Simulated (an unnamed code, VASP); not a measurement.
# BiPt: VASP beside the unnamed code

```
CELL_PARAMETERS angstrom
4.41781 0.00000 0.00000
-2.20891 3.82594 0.00000
0.00000 0.00000 5.61285
ATOMIC_POSITIONS crystal
Bi 0.33333 0.66667 0.25000
Bi 0.66667 0.33333 0.75000
Pt 0.00000 0.00000 0.00000
Pt 0.00000 0.00000 0.50000
```

Alike in both runs: functional PBE; k mesh 6 × 6 × 4; occupations gaussian, width 0.1 eV; no spin polarisation.

The unnamed code relaxed the structure, and its values are those at the end. VASP's run is a single point on that final structure, the one shown.

|  | VASP | unnamed code |
| --- | --- | --- |
| version | VASP 6.6.1 | unnamed code |
| potentials or method | VASP PAW PBE potentials, release 64 (Bi_d, Pt) | scalar-relativistic, plane waves, PAW |
| plane-wave cutoff (eV) | 520 | 420 |
| valence electrons in the cell | 50 | 66 |

```csv
,VASP,unnamed code,unnamed code less VASP
gap on the k mesh at the Fermi level (eV),none,none,-
pressure (GPa),-0.4,-0.3,+0.08
```

A gap of «none» marks a metal or a gap that the smearing closes. With one functional, cell and mesh, what is left measures potentials, basis and numerics. The two sets of potentials don't hold the same shells in valence.

Caveats: spin-orbit coupling is left out, which moves the levels of the heavy elements.

Time and hardware:

|  | VASP | unnamed code |
| --- | --- | --- |
| wall time | not given | 7 s |
| run on | 1 core | 1 thread |
| processor | Intel Xeon 6975P-C (Granite Rapids) | not recorded |
| launch command | `mpirun -np 1 vasp_std > vasp.out` | `dft run input.yaml --threads 1 --pin off --max-ram 2560MiB --backend cpu --events-out ev --progress --plain --runs-dir out` |

Each time is that of a single run on a shared host, so it is rough. The unnamed code's time covers its whole relaxation, of 4 steps. The unnamed code was a development build. These times show the scale of the cost.
